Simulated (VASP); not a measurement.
# Sr: convergence, self-consistent run

Sr, I4/mmm (no. 139), 1 atom in the cell. PBE with D3(BJ); PAW potentials Sr_sv (PBE set). VASP 6.6.1.

Wanted: stress within 1 GPa.

What the run is for: stress; Accuracy asked: screening.

POSCAR:
```
Sr
1.0
    0.0000000000      3.0423500000      3.0727735000
    3.0423500000      0.0000000000      3.0727735000
    3.0423500000      3.0423500000      0.0000000000
Sr
1
Direct
    0.0000000000      0.0000000000      0.0000000000
```

The series start from Plane-wave cutoff (eV): 300; Smearing width (eV): 0.07; k-point mesh: 10 × 10 × 10; Precision mode (PREC): Accurate; Electronic threshold (eV): 1e-6; Delay and inner steps: defaults. Each series keeps the choices made before it, and each single choice may use up half of a tolerance.

## Plane-wave cutoff (eV)

| Plane-wave cutoff (eV) | Stress, largest deviation (GPa) | SCF iterations | Time (s) |
|---|---|---|---|
| 180 | 1.0 | 12 | 7.1 |
| 230 | 0.2 | 11 | 9.8 |
| 260 | 0.2 | 11 | 10 |
| 300 | 0.1 | 11 | 9.9 |
| 340 | 0.0 | 11 | 16 |
| 400 | 0.0 | 11 | 17 |
| 480 | 0.0 | 11 | 22 |
| 600 (reference) | 0.0 | 11 | 34 |

Chosen: 230, the loosest value from which every tighter one stays within half of the tolerance.

## Smearing width (eV)

| Smearing width (eV) | Stress, largest deviation (GPa) | SCF iterations | Time (s) |
|---|---|---|---|
| 0.3 | 0.1 | 11 | 9.8 |
| 0.2 | 0.1 | 11 | 9.7 |
| 0.15 | 0.0 | 11 | 9.7 |
| 0.1 | 0.0 | 11 | 9.8 |
| 0.07 | 0.0 | 11 | 9.8 |
| 0.04 (reference) | 0.0 | 11 | 10 |

Chosen: 0.3.

These runs use the 10 × 10 × 10 mesh.

## k-point mesh

| k-point mesh | Stress, largest deviation (GPa) | SCF iterations | Time (s) |
|---|---|---|---|
| 3 × 3 × 3 | 0.4 | 11 | 1.8 |
| 4 × 4 × 4 | 0.1 | 11 | 2.4 |
| 6 × 6 × 6 | 0.0 | 11 | 3.9 |
| 7 × 7 × 7 | 0.0 | 11 | 4.7 |
| 9 × 9 × 9 | 0.0 | 11 | 7.9 |
| 10 × 10 × 10 | 0.0 | 11 | 9.8 |
| 12 × 12 × 12 | 0.0 | 11 | 16 |
| 15 × 15 × 15 | 0.0 | 11 | 23 |
| 17 × 17 × 17 (reference) | 0.0 | 11 | 34 |

Chosen: 3 × 3 × 3.

## Precision mode (PREC)

| Precision mode (PREC) | Stress, largest deviation (GPa) | SCF iterations | Time (s) |
|---|---|---|---|
| SingleN | 0.0 | 11 | 1.1 |
| Normal | 0.0 | 11 | 1.2 |
| Accurate (reference) | 0.0 | 11 | 1.8 |

Chosen: SingleN.

## Electronic threshold (eV)

| Electronic threshold (eV) | Stress, largest deviation (GPa) | SCF iterations | Time (s) |
|---|---|---|---|
| 0.001 | 0.0 | 8 | 0.9 |
| 0.0001 | 0.0 | 9 | 1.0 |
| 1e-5 | 0.0 | 11 | 1.1 |
| 1e-6 | 0.0 | 11 | 1.1 |
| 1e-7 | 0.0 | 11 | 1.1 |
| 1e-8 (reference) | 0.0 | 16 | 1.4 |

Chosen: 0.001.

## Delay and inner steps

| Delay and inner steps | Stress, largest deviation (GPa) | SCF iterations | Time (s) |
|---|---|---|---|
| defaults | 0.0 | 8 | 0.9 |
| NELMDL=-2 | 0.3 | 5 | 0.9 |
| NELMDL=-8 | 0.0 | 11 | 0.9 |
| NELMDL=-12 | 0.0 | 15 | 1.0 |
| NRMM=2 | 0.0 | 8 | 0.9 |
| NRMM=6 | 0.0 | 8 | 0.9 |
| WEIMIN=0.001 | 0.0 | 8 | 0.9 |

Chosen: defaults; no other choice that stays within half of the tolerance saves 30 % of the time.

## All choices together

| Input | Stress, largest deviation (GPa) | Time (s) |
|---|---|---|
| the program's defaults (naive) | 0.0 | 0.9 |
| chosen settings | 0.3 | 0.9 |
| reference settings throughout | 0.0 | 162 |

The tolerance is met.

Values of the reference run: Stress: -0.9221, 0, 0, 0, -0.9221, 0, 0, 0, -0.9649 GPa.

## The input

INCAR:
```
GGA      = PE             # functional
IVDW     = 12             # dispersion correction
ISMEAR   = 0              # smearing method
SIGMA    = 0.3            # smearing width, eV
LWAVE    = False          # write WAVECAR
LCHARG   = False          # write CHGCAR
ISIF     = 2              # what is computed and relaxed
PREC     = SingleN        # precision mode
LASPH    = True           # aspherical terms in the spheres
LREAL    = False          # projectors in reciprocal space
ALGO     = Normal         # electronic algorithm
EDIFF    = 0.001          # SCF threshold, eV
NELM     = 120            # most SCF steps
GGA_COMPAT= False        
ENCUT    = 230            # plane-wave cutoff, eV
```

KPOINTS:
```
Automatic mesh
0
Gamma
  3 3 3
  0 0 0
```

Commands:
```
cat potpaw_PBE.64/Sr_sv/POTCAR > POTCAR
mpirun -np 1 vasp_std > vasp.out
```

The naive input happens to agree within the tolerance here, in 0.9 s.

The chosen input took VASP 6.6.1 0.9 s on 1 core (AMD EPYC 9R45 (Zen 5)), a shared host.

## An input that fails: mixing far too strong

VASP's message: ERROR FEXCP: supplied Exchange-correletion table is too small, maximal index : 4051.

Changes against the starting input:
```
- NELM = 120
+ NELM = 72
+ IMIX = 1
+ AMIX = 1.5
+ BMIX = 0.0001
```
